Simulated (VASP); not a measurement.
# ScCo3B2 (P6/mmm) in VASP: notebook, part 2 of 2

VASP 6.6.1.

### 3 Single point, PBEsol (volume scaled by 0.97, then relaxed in part)

INCAR reads:

```
SYSTEM = ScCo3B2
PREC = Accurate
ENCUT = 520
EDIFF = 1E-6
ISMEAR = 0
SIGMA = 0.1
LREAL = .False.
LASPH = .True.
NELM = 80
ALGO = Fast
ISIF = 2
LWAVE = .False.
LCHARG = .True.
GGA = PS
LELF = .True.
LVHAR = .True.
NBANDS = 31
```

KPOINTS reads:

```
regular mesh
0
Gamma
  12 12 12
  0 0 0
```

POSCAR reads:

```
ScCo3B2
1.0
    4.7935926439      0.0000000000      0.0000000000
   -2.3967963220      4.1513730050      0.0000000000
    0.0000000000      0.0000000000      2.9019351728
Sc Co B
1 3 2
Direct
    0.0000000000      0.0000000000      0.0000000000
    0.5000000000      0.0000000000      0.5000000000
    0.5000000000      0.5000000000      0.5000000000
    0.0000000000      0.5000000000      0.5000000000
    0.3333333333      0.6666666667      0.0000000000
    0.6666666667      0.3333333333      0.0000000000
```

Potentials or basis: VASP PAW PBE potentials, release 64 (Sc_sv, Co, B).

Started as:

```sh
> cat potpaw_PBE.64/Sc_sv/POTCAR potpaw_PBE.64/Co/POTCAR potpaw_PBE.64/B/POTCAR > POTCAR
> mpirun -np 1 vasp_std > vasp.out
```

OUTCAR:

```text
SYSTEM = ScCo3B2
   PREC = Accurate
   ENCUT = 520
   EDIFF = 1E-6
   ISMEAR = 0
   LREAL = .False.
   LASPH = .True.
   NELM = 80
   ISIF = 2
   GGA = PS

 ion  position               nearest neighbor table
   1  0.000  0.000  0.000-   5 2.77   6 2.77   6 2.77   5 2.77   6 2.77   5 2.77   3 2.80   3 2.80
                             3 2.80   3 2.80   2 2.80   2 2.80   2 2.80   2 2.80   4 2.80   4 2.80
   2  0.500  0.000  0.500-   5 2.01   6 2.01   5 2.01   6 2.01   4 2.40   4 2.40   3 2.40   3 2.40
                             1 2.80   1 2.80   1 2.80   1 2.80
   3  0.500  0.500  0.500-   5 2.01   6 2.01   5 2.01   6 2.01   4 2.40   4 2.40   2 2.40   2 2.40
[... 1033 lines left out ...]
  Total        2.7803373      2.7803373      2.9125262     -0.0000000      0.0000000      0.0000000
  in kB       77.1378410     77.1378410     80.8052968     -0.0000000      0.0000000      0.0000000
  external PRESSURE =      78.3603263 kB  Pullay stress =       0.0000000 kB

 VOLUME and BASIS-vectors are now :
 -----------------------------------------------------------------------------
  energy-cutoff  :      520.00
  volume of cell :       57.75
      direct lattice vectors                 reciprocal lattice vectors
     4.793592644  0.000000000  0.000000000     0.208611802  0.120442080  0.000000000
    -2.396796322  4.151373005  0.000000000     0.000000000  0.240884160  0.000000000
     0.000000000  0.000000000  2.901935173     0.000000000  0.000000000  0.344597636

 POSITION                                       TOTAL-FORCE (eV/Angst)
 -----------------------------------------------------------------------------------
      0.00000      0.00000      0.00000         0.000000      0.000000      0.000000
      2.39680      0.00000      1.45097         0.000000      0.000000      0.000000
      1.19840      2.07569      1.45097         0.000000      0.000000      0.000000
     -1.19840      2.07569      1.45097         0.000000      0.000000      0.000000
     -0.00000      2.76758      0.00000         0.000000     -0.000000      0.000000
      2.39680      1.38379      0.00000        -0.000000      0.000000      0.000000
 -----------------------------------------------------------------------------------
    total drift:                                0.000000      0.000000      0.000000

  FREE ENERGIE OF THE ION-ELECTRON SYSTEM (eV)
  ---------------------------------------------------
  free  energy   TOTEN  =       -47.5189109055 eV

  energy  without entropy=      -47.5073109050  energy(sigma->0) =      -47.51311091
```

stdout:

```text
POSCAR found type information on POSCAR ScCoB
 POSCAR found :  3 types and       6 ions
 scaLAPACK will be used
 -----------------------------------------------------------------------------
|                                                                             |
|                                                                             |
|     You enforced a specific xc type in the INCAR file but a different       |
|     I HOPE YOU KNOW WHAT YOU ARE DOING!                                     |
|                                                                             |
 -----------------------------------------------------------------------------

 LDA part: xc-table for (Slater+PW92), standard interpolation
 POSCAR, INCAR and KPOINTS ok, starting setup
 FFT: planning ... GRIDC
 FFT: planning ... GRID_SOFT
 FFT: planning ... GRID
 WAVECAR not read
 entering main loop
```

Run time: 10 min. Hardware: 1 thread of Oxide Virtual Turin-like, shared host; peak memory 0.31 GiB.

What came out:

```yaml
Free_energy: -47.5189 eV
Pressure: 7.8 GPa
Band_gap_on_the_k_mesh: zero (band 22 reaches 9.52 eV, above the bottom of band 23 at 8.76 eV)
```

Levels at points of the mesh, in eV from the Fermi level:
```csv
k point,band 18,band 19,band 20,band 21,band 22,band 23,band 24,band 25,band 26,band 27
"(0.00, 0.00, 0.00)",-0.79,-0.79,-0.67,-0.67,-0.36,0.64,1.19,1.47,1.79,1.79
"(0.50, 0.00, 0.00)",-1.37,-1.26,-1.25,-0.65,-0.50,0.75,1.45,1.47,2.98,3.57
"(0.00, 0.00, 0.50)",-0.80,-0.78,-0.55,-0.55,-0.46,-0.46,-0.23,-0.23,0.65,4.82
"(0.50, 0.00, 0.50)",-1.22,-0.77,-0.67,-0.66,-0.34,-0.22,0.12,1.48,2.30,3.24
```

Caveat: the cell differs from its parent crystal (volume scaled by 0.97, then relaxed in part); the PAW data sets were made with another functional, which shifts forces and pressure a little.

### 4 Single point, PBEsol

This run uses another cell than the first one, of 9.92 Å³/atom, 1.064 times its volume.

INCAR reads:

```
PREC = Accurate
ENCUT = 520
EDIFF = 1E-6
ISMEAR = 0
SIGMA = 0.1
LREAL = False
LASPH = True
NELM = 80
ALGO = Fast
ISIF = 2
LWAVE = False
LCHARG = False
GGA = PS
NBANDS = 31
```

KPOINTS reads:

```
regular mesh
0
Gamma
  12 12 12
```

Edit POSCAR of step 3 so:

```diff
@@ -2,5 +2,5 @@
 1.0
-    4.7935926439      0.0000000000      0.0000000000
-   -2.3967963220      4.1513730050      0.0000000000
-    0.0000000000      0.0000000000      2.9019351728
+    4.8425102332      0.0000000000      0.0000000000
+   -2.4212551166      4.1937368800      0.0000000000
+    0.0000000000      0.0000000000      2.9315488015
 Sc Co B
```

Started as:

```sh
> cat potpaw_PBE.64/Sc_sv/POTCAR potpaw_PBE.64/Co/POTCAR potpaw_PBE.64/B/POTCAR > POTCAR
> mpirun -np 1 vasp_std > vasp.out
```

Run time: 8.7 min. Hardware: 1 thread of Oxide Virtual Turin-like, shared host; peak memory 0.32 GiB.

The run converged. Its results:

- Free energy: -47.5619 eV
- Pressure: -0.2 GPa
- Band gap on the k mesh: zero (band 22 reaches 9.13 eV, above the bottom of band 23 at 8.43 eV)

Stress tensor (GPa, compression positive):
```
-0.21  0.00  0.00
 0.00 -0.21  0.00
 0.00  0.00 -0.04
```

Levels at points of the mesh, in eV from the Fermi level:
```tsv
k point	band 20	band 21	band 22	band 23	band 24	band 25
(0.00, 0.00, 0.00)	-0.65	-0.65	-0.35	0.61	1.17	1.45
(0.50, 0.00, 0.00)	-1.19	-0.62	-0.48	0.75	1.39	1.45
(0.00, 0.00, 0.50)	-0.52	-0.52	-0.41	-0.41	-0.22	-0.22
(0.50, 0.00, 0.50)	-0.65	-0.63	-0.34	-0.22	0.12	1.44
```

Caveat: the PAW data sets were made with another functional, which shifts forces and pressure a little. Spin polarisation is off, so any magnetic state and its effect on volume and gap are missing.

### 5 Single point, PBEsol (volume scaled by 1.03, then relaxed in part)

INCAR reads:

```
ALGO = Fast ; EDIFF = 1E-7
ENCUT = 520 ; GGA = PS
ISIF = 2 ; ISMEAR = 0
LASPH = True ; LCHARG = True
LELF = True ; LREAL = False
LVHAR = True ; LWAVE = False
NBANDS = 31 ; NELM = 60
PREC = Accurate ; SIGMA = 0.1
```

KPOINTS reads:

```
k-points
0
Gamma
  12 12 12
```

Edit POSCAR of step 4 so:

```diff
@@ -2,5 +2,5 @@
 1.0
-    4.8425102332      0.0000000000      0.0000000000
-   -2.4212551166      4.1937368800      0.0000000000
-    0.0000000000      0.0000000000      2.9315488015
+    4.8910502085      0.0000000000      0.0000000000
+   -2.4455251043      4.2357737318      0.0000000000
+    0.0000000000      0.0000000000      2.9598602424
 Sc Co B
```

Started as:

```sh
> cat potpaw_PBE.64/Sc_sv/POTCAR potpaw_PBE.64/Co/POTCAR potpaw_PBE.64/B/POTCAR > POTCAR
> mpirun -np 1 vasp_std > vasp.out
```

It took 9.8 min on 1 thread of Oxide Virtual Turin-like, shared host; peak memory 0.32 GiB.

Results (log left out):

```
Free energy            : -47.5238 eV
Pressure               : -6.8 GPa
Band gap on the k mesh : zero (band 22 reaches 8.76 eV, above the bottom of band 23 at 8.12 eV)
```

Levels at points of the mesh, in eV from the Fermi level:
| k point | band 19 | band 20 | band 21 | band 22 | band 23 | band 24 | band 25 | band 26 |
| --- | --- | --- | --- | --- | --- | --- | --- | --- |
| (0.00, 0.00, 0.00) | -0.72 | -0.63 | -0.63 | -0.33 | 0.58 | 1.14 | 1.43 | 1.66 |
| (0.50, 0.00, 0.00) | -1.16 | -1.14 | -0.60 | -0.46 | 0.74 | 1.33 | 1.42 | 2.82 |
| (0.00, 0.00, 0.50) | -0.72 | -0.50 | -0.50 | -0.37 | -0.37 | -0.22 | -0.22 | 0.59 |
| (0.50, 0.00, 0.50) | -0.69 | -0.62 | -0.60 | -0.34 | -0.21 | 0.13 | 1.39 | 2.13 |

Caveat: the cell differs from its parent crystal (volume scaled by 1.03, then relaxed in part); the PAW data sets were made with another functional, which shifts forces and pressure a little.

### 6 Single point, PBEsol (volume scaled by 1.06, then relaxed in part)

INCAR reads:

```
PREC = Accurate
ENCUT = 520
EDIFF = 1E-6
ISMEAR = 0
SIGMA = 0.1
LREAL = F
LASPH = T
NELM = 80
ALGO = Fast
ISIF = 2
LWAVE = F
LCHARG = F
GGA = PS
NBANDS = 31
```

KPOINTS reads:

```
regular mesh
0
Gamma
  12 12 12
```

Edit POSCAR of step 5 so:

```diff
@@ -2,5 +2,5 @@
 1.0
-    4.8910502085      0.0000000000      0.0000000000
-   -2.4455251043      4.2357737318      0.0000000000
-    0.0000000000      0.0000000000      2.9598602424
+    4.9406592270      0.0000000000      0.0000000000
+   -2.4703296135      4.2787364021      0.0000000000
+    0.0000000000      0.0000000000      2.9852058727
 Sc Co B
```

Potentials or basis: VASP PAW PBE potentials, release 64 (Sc_sv, Co, B).

Started as:

```sh
> cat potpaw_PBE.64/Sc_sv/POTCAR potpaw_PBE.64/Co/POTCAR potpaw_PBE.64/B/POTCAR > POTCAR
> mpirun -np 1 vasp_std > vasp.out
```

It took 12 min on 1 thread of Oxide Virtual Turin-like, shared host; peak memory 0.34 GiB.

The run converged. Its results:

* Free energy: -47.4165 eV
* Pressure: -12.7 GPa
* Band gap on the k mesh: zero (band 22 reaches 8.41 eV, above the bottom of band 23 at 7.81 eV)

Stress tensor (GPa, compression positive):
```
-12.75   0.00   0.00
  0.00 -12.75   0.00
  0.00   0.00 -12.66
```

Levels at points of the mesh, in eV from the Fermi level:
| k point | band 20 | band 21 | band 22 | band 23 | band 24 | band 25 |
| --- | --- | --- | --- | --- | --- | --- |
| (0.00, 0.00, 0.00) | -0.61 | -0.61 | -0.32 | 0.55 | 1.10 | 1.43 |
| (0.50, 0.00, 0.00) | -1.08 | -0.58 | -0.44 | 0.73 | 1.26 | 1.39 |
| (0.00, 0.00, 0.50) | -0.48 | -0.48 | -0.33 | -0.33 | -0.22 | -0.22 |
| (0.50, 0.00, 0.50) | -0.60 | -0.58 | -0.33 | -0.21 | 0.14 | 1.34 |

Caveat: the cell differs from its parent crystal (volume scaled by 1.06, then relaxed in part); the PAW data sets were made with another functional, which shifts forces and pressure a little.

### 7 Overview

| cell | further INCAR settings | gap on the mesh (eV) | pressure (GPa) |
| --- | --- | --- | --- |
| a = 4.742, b = 4.742, c = 2.874 Å, angles 90.0, 90.0, 120.0°, 6 atoms | ALGO = Fast; EDIFF = 1e-06; NBANDS = 31 | none | 17.0 |
| a = 4.794, b = 4.794, c = 2.902 Å, angles 90.0, 90.0, 120.0°, 6 atoms | ALGO = Fast; EDIFF = 1e-06; NBANDS = 31 | none | 7.8 |
| a = 4.843, b = 4.843, c = 2.932 Å, angles 90.0, 90.0, 120.0°, 6 atoms | ALGO = Fast; EDIFF = 1e-06; NBANDS = 31 | none | -0.2 |
| a = 4.891, b = 4.891, c = 2.960 Å, angles 90.0, 90.0, 120.0°, 6 atoms | ALGO = Fast; EDIFF = 1e-07; NBANDS = 31 | none | -6.8 |
| a = 4.941, b = 4.941, c = 2.985 Å, angles 90.0, 90.0, 120.0°, 6 atoms | ALGO = Fast; EDIFF = 1e-06; NBANDS = 31 | none | -12.7 |

Alike in all rows: task single point; level PBEsol; potentials or basis VASP PAW PBE potentials, release 64 (Sc_sv, Co, B); no spin polarisation; k mesh 12 × 12 × 12; cutoff (eV) 520; smearing gaussian 0.1 eV.

Caveats: the PAW data sets were made with another functional, which shifts forces and pressure a little.

Absolute energies hang on the potentials; compare differences alone.
